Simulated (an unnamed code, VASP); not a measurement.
# GaP: VASP beside the unnamed code

Wanted: the spread between two codes on one cell, functional and k mesh. The cell is taken from a series of runs on this material, whose earlier steps may have relaxed, scaled, displaced or heated it; both programs get it as it stands.

Program: the unnamed code. Level of theory: plane waves, with VASP 6.6.1 beside it; PBE. Results are calculated unless marked as measured.

## Step 1: Set-up

Symmetry: I-4m2, No. 119, tetragonal system. The conventional cell has a = 3.930 Å, b = 3.930 Å, c = 5.341 Å, α = 90.00°, β = 90.00°, γ = 90.00°. Nearest to P lie 4 Ga at 2.38 Å. Nearest to Ga lie 4 P at 2.38 Å. Farther neighbours are not listed.

Structure file:

```
P Ga
1.0
     0.00000    2.77912    2.67066
     2.77912    0.00000    2.67066
     2.77912    2.77912    0.00000
P Ga
1 1
Direct
  0.75000 0.75000 0.75000
  0.00000 0.00000 0.00000
```

## Step 2: VASP: zone-centre phonons, PBE

Second derivatives magnify differences that forces hide, and they need a tight electronic threshold.

Lines of VASP's logs that name or quote its potential files are left out.

File INCAR:

```
SYSTEM = GaP
PREC = Accurate
ENCUT = 500
EDIFF = 1E-08
NELM = 120
ISMEAR = 0
SIGMA = 0.01
LREAL = .FALSE.
ALGO = Normal
GGA = PE
NBANDS = 15
LORBIT = 11
LWAVE = .FALSE.
LCHARG = .FALSE.
ISIF = 2
IBRION = 8
LEPSILON = .TRUE.
LASPH = .TRUE.
GGA_COMPAT = .FALSE.
EFERMI = MIDGAP
KPAR = 2
```

File POSCAR:

```
GaP
1.0
    0.0000000000      2.7791208480      2.6706621374
    2.7791208480      0.0000000000      2.6706621374
    2.7791208480      2.7791208480      0.0000000000
P Ga
1 1
Direct
    0.7500000000      0.7500000000      0.7500000000
    0.0000000000      0.0000000000      0.0000000000
```

File KPOINTS:

```
Automatic mesh
0
Gamma
12 12 12
0 0 0
```

The projector-augmented-wave data sets are P and Ga_d (PBE family, release 64).

On the command line:

```console
$ mpirun -np 2 vasp_std
```

Numbers of over 12 decimals in the logs are rounded to 6 here.

What it wrote:

```text
[banner, memory and clock lines left out]
running    2 mpi-ranks, on    1 nodes
 distrk:  each k-point on    1 cores,    2 groups
 distr:  one band on    1 cores,    1 groups

 POSCAR found type information on POSCAR P Ga
 POSCAR found :  2 types and       2 ions
 LDA part: xc-table for (Slater+PW92), standard interpolation
 POSCAR, INCAR and KPOINTS ok, starting setup
 FFT: planning ... GRIDC
 FFT: planning ... GRID_SOFT
 FFT: planning ... GRID
 WAVECAR not read
 entering main loop
       N       E                     dE             d eps       ncg     rms          rms(c)
DAV:   1     0.799062145266E+02    0.79906E+02   -0.89350E+03  5056   0.168E+03
DAV:   2    -0.306560548230E+01   -0.82972E+02   -0.79219E+02  5548   0.315E+02
DAV:   3    -0.927608208634E+01   -0.62105E+01   -0.61861E+01  6115   0.686E+01
DAV:   4    -0.937883031196E+01   -0.10275E+00   -0.10271E+00  6157   0.960E+00
DAV:   5    -0.938077252574E+01   -0.19422E-02   -0.19419E-02  6353   0.115E+00    0.416E+00
DAV:   6    -0.914170668390E+01    0.23907E+00   -0.40109E-01  7535   0.109E+01    0.274E+00
DAV:   7    -0.911620013241E+01    0.25507E-01   -0.95368E-02  6458   0.213E+00    0.110E+00
DAV:   8    -0.911649264171E+01   -0.29251E-03   -0.13451E-02  6097   0.148E+00    0.175E-01
DAV:   9    -0.911688634729E+01   -0.39371E-03   -0.13783E-03  6238   0.548E-01    0.858E-02
DAV:  10    -0.911695463097E+01   -0.68284E-04   -0.11259E-04  7667   0.112E-01    0.417E-02
DAV:  11    -0.911702636790E+01   -0.71737E-04   -0.10131E-04  5765   0.876E-02    0.527E-03
DAV:  12    -0.911702599001E+01    0.37789E-06   -0.30585E-06  6225   0.241E-02    0.259E-03
DAV:  13    -0.911702631688E+01   -0.32687E-06   -0.92672E-07  6080   0.845E-03    0.185E-03
DAV:  14    -0.911702632405E+01   -0.71650E-08   -0.34952E-08  6338   0.163E-03
   1 F= -.91170263E+01 E0= -.91170263E+01  d E =0.000000E+00
 Linear response reoptimize wavefunctions to high precision
DAV:   1    -0.911702632576E+01   -0.17144E-08   -0.35626E-09  6040   0.425E-04
DAV:   2    -0.911702632576E+01    0.27285E-11   -0.12150E-10  3908   0.875E-05
 Linear response G [H, r] |phi>, progress :
  Direction:   1
       N       E                     dE             d eps       ncg     rms
RMM:   1    -0.392559396737E+02   -0.39256E+02    0.17276E+02  5677   0.230E+02
RMM:   2    -0.472915668367E+02   -0.80356E+01   -0.19729E+01 10187   0.341E+01
RMM:   3    -0.481992700137E+02   -0.90770E+00   -0.18422E+00 10177   0.829E+00
RMM:   4    -0.482234717413E+02   -0.24202E-01   -0.15012E-01 10632   0.225E+00
RMM:   5    -0.482219624427E+02    0.15093E-02   -0.74764E-03 10709   0.587E-01
RMM:   6    -0.482223353506E+02   -0.37291E-03   -0.19234E-03 10812   0.198E-01
RMM:   7    -0.482222489919E+02    0.86359E-04   -0.58768E-05 10930   0.725E-02
RMM:   8    -0.482222656646E+02   -0.16673E-04   -0.78966E-05 10992   0.303E-02
RMM:   9    -0.482222632522E+02    0.24124E-05   -0.20138E-05 10955   0.134E-02
RMM:  10    -0.482222630027E+02    0.24952E-06   -0.10212E-05 10849   0.657E-03
RMM:  11    -0.482222631826E+02   -0.17991E-06   -0.10496E-05  9883   0.364E-03
RMM:  12    -0.482222633622E+02   -0.17961E-06   -0.11593E-05  8631   0.232E-03
RMM:  13    -0.482222634103E+02   -0.48113E-07   -0.12784E-05  7252   0.175E-03
RMM:  14    -0.482222631682E+02    0.24209E-06   -0.96615E-06  6259   0.149E-03
RMM:  15    -0.482222636474E+02   -0.47914E-06   -0.16161E-05  5780   0.137E-03
RMM:  16    -0.482222628240E+02    0.82336E-06   -0.60373E-06  5557   0.131E-03
RMM:  17    -0.482222630393E+02   -0.21533E-06   -0.11412E-05  5408   0.129E-03
RMM:  18    -0.482222631981E+02   -0.15878E-06   -0.91054E-06  5218   0.127E-03
 Linear response G [H, r] |phi>, progress :
  Direction:   2
       N       E                     dE             d eps       ncg     rms
RMM:   1    -0.374357440117E+02   -0.37436E+02    0.16945E+02  5699   0.227E+02
RMM:   2    -0.430668272770E+02   -0.56311E+01   -0.17821E+01 10143   0.329E+01
RMM:   3    -0.440332377331E+02   -0.96641E+00   -0.16671E+00 10089   0.810E+00
RMM:   4    -0.440623932509E+02   -0.29156E-01   -0.14202E-01 10600   0.227E+00
RMM:   5    -0.440620515840E+02    0.34167E-03   -0.81763E-03 10688   0.601E-01
RMM:   6    -0.440625103991E+02   -0.45882E-03   -0.21594E-03 10851   0.203E-01
RMM:   7    -0.440624157488E+02    0.94650E-04   -0.64330E-05 10882   0.743E-02
RMM:   8    -0.440624367991E+02   -0.21050E-04   -0.85496E-05 11034   0.309E-02
RMM:   9    -0.440624343509E+02    0.24482E-05   -0.18878E-05 10947   0.137E-02
RMM:  10    -0.440624347860E+02   -0.43503E-06   -0.13099E-05 10934   0.662E-03
RMM:  11    -0.440624346639E+02    0.12206E-06   -0.95350E-06  9908   0.351E-03
RMM:  12    -0.440624346531E+02    0.10845E-07   -0.83533E-06  8762   0.209E-03
RMM:  13    -0.440624347517E+02   -0.98672E-07   -0.92718E-06  7291   0.143E-03
RMM:  14    -0.440624350937E+02   -0.34200E-06   -0.12545E-05  6287   0.111E-03
RMM:  15    -0.440624345965E+02    0.49718E-06   -0.58395E-06  5841   0.981E-04
[...]
RMM:  11    -0.120973240681E+01    0.10645E-04   -0.72352E-08 29638   0.951E-04    0.960E-05
RMM:  12    -0.120973154274E+01    0.86406E-06    0.18810E-08 27198   0.375E-04    0.561E-05
RMM:  13    -0.120973074943E+01    0.79331E-06    0.12540E-07 17418   0.165E-04    0.261E-05
[...]
RMM:  11    -0.117086836908E+01    0.86441E-05    0.50604E-08 17433   0.878E-04    0.118E-04
RMM:  12    -0.117086672588E+01    0.16432E-05   -0.15874E-08 15955   0.345E-04    0.518E-05
RMM:  13    -0.117086626920E+01    0.45667E-06    0.97769E-09  9219   0.143E-04    0.616E-06
 change of polarisation eV/A/(eV/A) component  3 :     0.824     0.180     2.161
 dielectric tensor                  component  3 :     3.612     0.791    10.480
 Linear response DOF=           4
 Linear response progress:
  Degree of freedom:   1/  4
       N       E                     dE             d eps       ncg     rms          rms(c)
RMM:   1    -0.510179978187E-01   -0.51018E-01    0.83357E-03 33055   0.175E+00
RMM:   2    -0.474156175455E-01    0.36024E-02   -0.57644E-03 26068   0.511E-01    0.118E-01
RMM:   3    -0.475430657744E-01   -0.12745E-03   -0.43208E-04 28788   0.161E-01    0.591E-02
RMM:   4    -0.479209780397E-01   -0.37791E-03   -0.64704E-05 28364   0.617E-02    0.116E-02
RMM:   5    -0.479579026298E-01   -0.36925E-04   -0.77515E-06 30307   0.220E-02    0.704E-03
RMM:   6    -0.479398859027E-01    0.18017E-04   -0.14927E-06 28247   0.799E-03    0.405E-03
RMM:   7    -0.479389722350E-01    0.91367E-06   -0.27396E-07 29627   0.321E-03    0.221E-04
RMM:   8    -0.479367507061E-01    0.22215E-05   -0.33726E-08 28971   0.105E-03    0.180E-04
RMM:   9    -0.479363206790E-01    0.43003E-06   -0.87279E-09 29586   0.353E-04    0.282E-05
RMM:  10    -0.479364130177E-01   -0.92339E-07    0.13931E-09 29049   0.120E-04    0.469E-06
RMM:  11    -0.479364200890E-01   -0.70712E-08    0.11284E-09 29550   0.474E-05    0.502E-06
 first order change of Fermi-energy   0.66799E-04
 force on displaced ion       1 direction 1 :  -9.544   0.000   0.000
 Born effective charge ion    1 direction 1 :  -2.275   0.000   0.000
 Linear response progress:
  Degree of freedom:   2/  4
       N       E                     dE             d eps       ncg     rms          rms(c)
RMM:   1    -0.505117315884E-01   -0.50512E-01    0.82489E-03 18977   0.172E+00
RMM:   2    -0.471613589996E-01    0.33504E-02   -0.56335E-03 15252   0.495E-01    0.113E-01
RMM:   3    -0.472475345127E-01   -0.86176E-04   -0.42326E-04 16918   0.158E-01    0.568E-02
RMM:   4    -0.475957579754E-01   -0.34822E-03   -0.59899E-05 16656   0.595E-02    0.113E-02
RMM:   5    -0.476331984885E-01   -0.37441E-04   -0.70633E-06 17613   0.208E-02    0.704E-03
RMM:   6    -0.476163234087E-01    0.16875E-04   -0.14260E-06 16682   0.780E-03    0.373E-03
RMM:   7    -0.476158232155E-01    0.50019E-06   -0.24929E-07 17287   0.310E-03    0.518E-04
RMM:   8    -0.476138948725E-01    0.19283E-05   -0.33289E-08 17076   0.100E-03    0.168E-04
RMM:   9    -0.476132785640E-01    0.61631E-06   -0.38399E-09 17176   0.337E-04    0.467E-05
RMM:  10    -0.476133931755E-01   -0.11461E-06   -0.69910E-10 17004   0.115E-04    0.713E-06
RMM:  11    -0.476134414697E-01   -0.48294E-07   -0.58013E-10 17026   0.505E-05    0.665E-06
RMM:  12    -0.476134277638E-01    0.13706E-07   -0.22681E-10 17396   0.234E-05    0.613E-07
RMM:  13    -0.476134283710E-01   -0.60715E-09   -0.45434E-10 14527   0.126E-05    0.669E-07
 first order change of Fermi-energy   0.70438E-03
 force on displaced ion       1 direction 3 :  -0.000  -0.000  -9.486
 Born effective charge ion    1 direction 3 :   0.000   0.000  -2.096
 Linear response progress:
  Degree of freedom:   3/  4
       N       E                     dE             d eps       ncg     rms          rms(c)
RMM:   1    -0.164309012618E+00   -0.16431E+00    0.74116E-02 18025   0.804E+00
RMM:   2    -0.162871398319E+00    0.14376E-02   -0.26147E-02 27850   0.140E+00    0.521E-02
RMM:   3    -0.163160378188E+00   -0.28898E-03   -0.34201E-03 29035   0.408E-01    0.398E-02
RMM:   4    -0.162957136924E+00    0.20324E-03   -0.10948E-03 30317   0.164E-01    0.121E-02
RMM:   5    -0.162954145062E+00    0.29919E-05   -0.49007E-05 30686   0.442E-02    0.509E-03
RMM:   6    -0.162963620418E+00   -0.94754E-05   -0.67049E-06 29358   0.165E-02    0.847E-04
RMM:   7    -0.162968504040E+00   -0.48836E-05   -0.22813E-06 30229   0.680E-03    0.147E-04
RMM:   8    -0.162967946881E+00    0.55716E-06   -0.32030E-07 30333   0.279E-03    0.429E-05
RMM:   9    -0.162967769249E+00    0.17763E-06   -0.51765E-07 30145   0.116E-03    0.187E-05
RMM:  10    -0.162967812433E+00   -0.43184E-07   -0.19141E-07 30392   0.522E-04    0.815E-06
RMM:  11    -0.162967830685E+00   -0.18252E-07   -0.25377E-08 30141   0.235E-04    0.454E-06
RMM:  12    -0.162967808785E+00    0.21900E-07   -0.72104E-08 30804   0.114E-04    0.218E-06
RMM:  13    -0.162967797980E+00    0.10805E-07   -0.49745E-08 30604   0.562E-05    0.108E-06
RMM:  14    -0.162967802500E+00   -0.45196E-08   -0.15393E-08 29243   0.304E-05    0.165E-07
 first order change of Fermi-energy   0.24820E-05
 force on displaced ion       2 direction 1 :  -9.553  -0.000  -0.000
 Born effective charge ion    2 direction 1 :   2.264   0.000   0.000
 Linear response progress:
  Degree of freedom:   4/  4
       N       E                     dE             d eps       ncg     rms          rms(c)
RMM:   1    -0.163859350111E+00   -0.16386E+00    0.96294E-02 10594   0.814E+00
RMM:   2    -0.162612057764E+00    0.12473E-02   -0.25520E-02 16001   0.138E+00    0.508E-02
RMM:   3    -0.162916208777E+00   -0.30415E-03   -0.39740E-03 16975   0.421E-01    0.380E-02
RMM:   4    -0.162732751499E+00    0.18346E-03   -0.11257E-03 17675   0.157E-01    0.138E-02
RMM:   5    -0.162697758328E+00    0.34993E-04   -0.41268E-05 17789   0.425E-02    0.389E-03
RMM:   6    -0.162705226634E+00   -0.74683E-05   -0.48491E-06 17543   0.156E-02    0.966E-04
RMM:   7    -0.162713538524E+00   -0.83119E-05   -0.11632E-06 17504   0.631E-03    0.188E-04
RMM:   8    -0.162712103903E+00    0.14346E-05   -0.32888E-07 17753   0.262E-03    0.564E-05
RMM:   9    -0.162711511085E+00    0.59282E-06   -0.14072E-07 17261   0.110E-03    0.285E-05
RMM:  10    -0.162711800655E+00   -0.28957E-06   -0.55089E-08 17815   0.506E-04    0.118E-05
RMM:  11    -0.162711821821E+00   -0.21166E-07   -0.26305E-08 17507   0.226E-04    0.627E-06
RMM:  12    -0.162711807765E+00    0.14056E-07   -0.57132E-09 17991   0.110E-04    0.174E-06
RMM:  13    -0.162711812331E+00   -0.45667E-08   -0.29956E-09 18012   0.542E-05    0.166E-06
 first order change of Fermi-energy   0.70835E-04
 force on displaced ion       2 direction 3 :   0.000   0.000  -9.483
 Born effective charge ion    2 direction 3 :   0.000   0.000   2.083
 Born effective charges drift removed
 Linear response finished
```

From OUTCAR (step 2):

```text
ion  position               nearest neighbor table
   1  0.750  0.750  0.750-   2 2.38   2 2.38   2 2.38   2 2.38
   2  0.000  0.000  0.000-   1 2.38   1 2.38   1 2.38   1 2.38

  LATTYP: Found a body centered tetragonal cell.
 ALAT       =     3.9302703947
 C/A-ratio  =     1.3590220871

 Subroutine GETGRP returns: Found  8 space group operations
 (whereof  8 operations were pure point group operations)

The static configuration has the point symmetry D_2d.

 Found    163 irreducible k-points:

   k-points           NKPTS =    163   k-points in BZ     NKDIM =    163   number of bands    NBANDS=     15

   dimension x,y,z NGX =    28 NGY =   28 NGZ =   30
   dimension x,y,z NGXF=    56 NGYF=   56 NGZF=   60

   ENCUT  =  500.0 eV  36.75 Ry    6.06 a.u.   7.03  7.03  7.17*2*pi/ulx,y,z

   NELECT =      18.0000    total number of electrons

 k-points in reciprocal lattice and weights: Automatic mesh
   0.00000000  0.00000000  0.00000000       0.001
   0.08333333  0.00000000  0.00000000       0.005
   0.16666667  0.00000000  0.00000000       0.005
   0.25000000  0.00000000  0.00000000       0.005
   0.33333333  0.00000000  0.00000000       0.005
   0.41666667  0.00000000  0.00000000       0.005
   0.50000000  0.00000000  0.00000000       0.002
   0.08333333  0.08333333  0.00000000       0.001
   0.16666667  0.08333333  0.00000000       0.005
[...]
-0.33333333  0.16666667  0.50000000       0.002
  -0.25000000  0.25000000  0.50000000       0.001

 average (electrostatic) potential at core
       1 -83.5843       2 -65.5572

  Total       -0.0105564     -0.0105564      0.6853215      0.0000000      0.0000000      0.0000000
  in kB       -0.4099805     -0.4099805     26.6158976      0.0000000      0.0000000      0.0000000
  external PRESSURE =       8.5986455 kB  Pullay stress =       0.0000000 kB

  energy-cutoff  :      500.00
  volume of cell :       41.25
      direct lattice vectors                 reciprocal lattice vectors
     0.000000000  2.779120848  2.670662137    -0.179913011  0.179913011  0.187219489
     2.779120848  0.000000000  2.670662137     0.179913011 -0.179913011  0.187219489
     2.779120848  2.779120848  0.000000000     0.179913011  0.179913011 -0.187219489

 POSITION                                       TOTAL-FORCE (eV/Angst)
 -----------------------------------------------------------------------------------
      4.16868      4.16868      4.00599         0.000000      0.000000     -0.000000
      0.00000      0.00000      0.00000        -0.000000     -0.000000      0.000000
 -----------------------------------------------------------------------------------
    total drift:                               -0.000003     -0.000003     -0.000009

 MACROSCOPIC STATIC DIELECTRIC TENSOR (including local field effects in DFT)
 ------------------------------------------------------
          10.805233    -0.000000    -0.000000
          -0.000000    10.805233    -0.000000
           0.000000     0.000000    10.479723
 ------------------------------------------------------

 PIEZOELECTRIC TENSOR (including local field effects)  for field in x, y, z        (C/m^2)
          XX          YY          ZZ          XY          YZ          ZX
  --------------------------------------------------------------------------------
  x     0.00000    -0.00000     0.00000     0.00000     0.78475     0.00000
  y     0.00000    -0.00000    -0.00000     0.00000     0.00000     0.78474
  z     0.00000     0.00000     0.00000     0.84737     0.00000     0.00000

 BORN EFFECTIVE CHARGES (including local field effects) (in |e|, cummulative output)
 ---------------------------------------------------------------------------------
 ion    1
    1    -2.27083     0.00000     0.00000
    2     0.00000    -2.27083     0.00000
    3     0.00000     0.00000    -2.08979
 ion    2
    1     2.27083     0.00000     0.00000
    2     0.00000     2.27083     0.00000
    3     0.00000     0.00000     2.08979

 Eigenvectors and eigenvalues of the dynamical matrix
 ----------------------------------------------------

   1 f  =   10.430359 THz    65.535880 2PiTHz  347.919335 cm-1    43.136480 meV
             X         Y         Z           dx          dy          dz
      4.168681  4.168681  4.005993     0.000000    0.831983    0.000000
      0.000000  0.000000  0.000000     0.000000   -0.554800    0.000000

   2 f  =   10.430359 THz    65.535880 2PiTHz  347.919335 cm-1    43.136480 meV
             X         Y         Z           dx          dy          dz
      4.168681  4.168681  4.005993     0.831983    0.000000    0.000000
      0.000000  0.000000  0.000000    -0.554800    0.000000    0.000000

   3 f  =   10.396637 THz    65.324000 2PiTHz  346.794498 cm-1    42.997018 meV
             X         Y         Z           dx          dy          dz
      4.168681  4.168681  4.005993     0.000000    0.000000    0.832144
      0.000000  0.000000  0.000000     0.000000    0.000000   -0.554560

   4 f/i=    0.000665 THz     0.004179 2PiTHz    0.022183 cm-1     0.002750 meV
             X         Y         Z           dx          dy          dz
      4.168681  4.168681  4.005993     0.000000    0.000000   -0.554560
      0.000000  0.000000  0.000000     0.000000    0.000000   -0.832144

   5 f/i=    0.002345 THz     0.014734 2PiTHz    0.078222 cm-1     0.009698 meV
             X         Y         Z           dx          dy          dz
      4.168681  4.168681  4.005993     0.000000   -0.554800    0.000000
      0.000000  0.000000  0.000000     0.000000   -0.831983    0.000000

   6 f/i=    0.002345 THz     0.014734 2PiTHz    0.078222 cm-1     0.009698 meV
             X         Y         Z           dx          dy          dz
      4.168681  4.168681  4.005993    -0.554800    0.000000    0.000000
      0.000000  0.000000  0.000000    -0.831983    0.000000    0.000000

 MACROSCOPIC STATIC DIELECTRIC TENSOR IONIC CONTRIBUTION
 ------------------------------------------------------
           2.368845    -0.000000    -0.000000
          -0.000000     2.368845     0.000000
          -0.000000     0.000000     2.019720
 ------------------------------------------------------

 ELASTIC MODULI CONTR FROM IONIC RELAXATION (kBar)
 Direction    XX          YY          ZZ          XY          YZ          ZX
 --------------------------------------------------------------------------------
 XX           0.0000      0.0000      0.0000      0.0000      0.0000      0.0000
 YY           0.0000      0.0000      0.0000      0.0000      0.0000      0.0000
 ZZ           0.0000      0.0000      0.0000      0.0000      0.0000      0.0000
 XY           0.0000      0.0000      0.0000   -188.1033      0.0000     -0.0000
 YZ           0.0000      0.0000      0.0000      0.0000   -187.2819      0.0000
 ZX           0.0000      0.0000      0.0000     -0.0000      0.0000   -167.6983
 --------------------------------------------------------------------------------

 PIEZOELECTRIC TENSOR IONIC CONTR  for field in x, y, z        (C/m^2)
          XX          YY          ZZ          XY          YZ          ZX
  --------------------------------------------------------------------------------
  x     0.00000     0.00000     0.00000     0.00000    -0.62674     0.00000
  y     0.00000     0.00000     0.00000    -0.00000     0.00000    -0.59307
  z     0.00000     0.00000     0.00000    -0.57998     0.00000    -0.00000
```

The gap is read on the k-mesh alone, so it is an upper bound where the band edges lie off the mesh. Energies printed during the response cycles are not total energies of the cell. The dielectric response converges more slowly with the mesh than energies do, so tensor and charges may still move on a finer one.

(Part 1 of 2 ends here.)

[Lines on the potential files, build, host, timing and source positions are cut from VASP's logs without a mark.]

[Logs are printed without paths, hosts, clocks, repeated set-up lines and the standing remarks that a program may print on its own settings, such as how far it seeks lower states.]

[Hosts, paths, dates, database ids (printed as entryN), source tags and the programs' standing remarks are cut or masked in the printed files.]

[VASP runs that did not converge can be left out without a line of their own.]
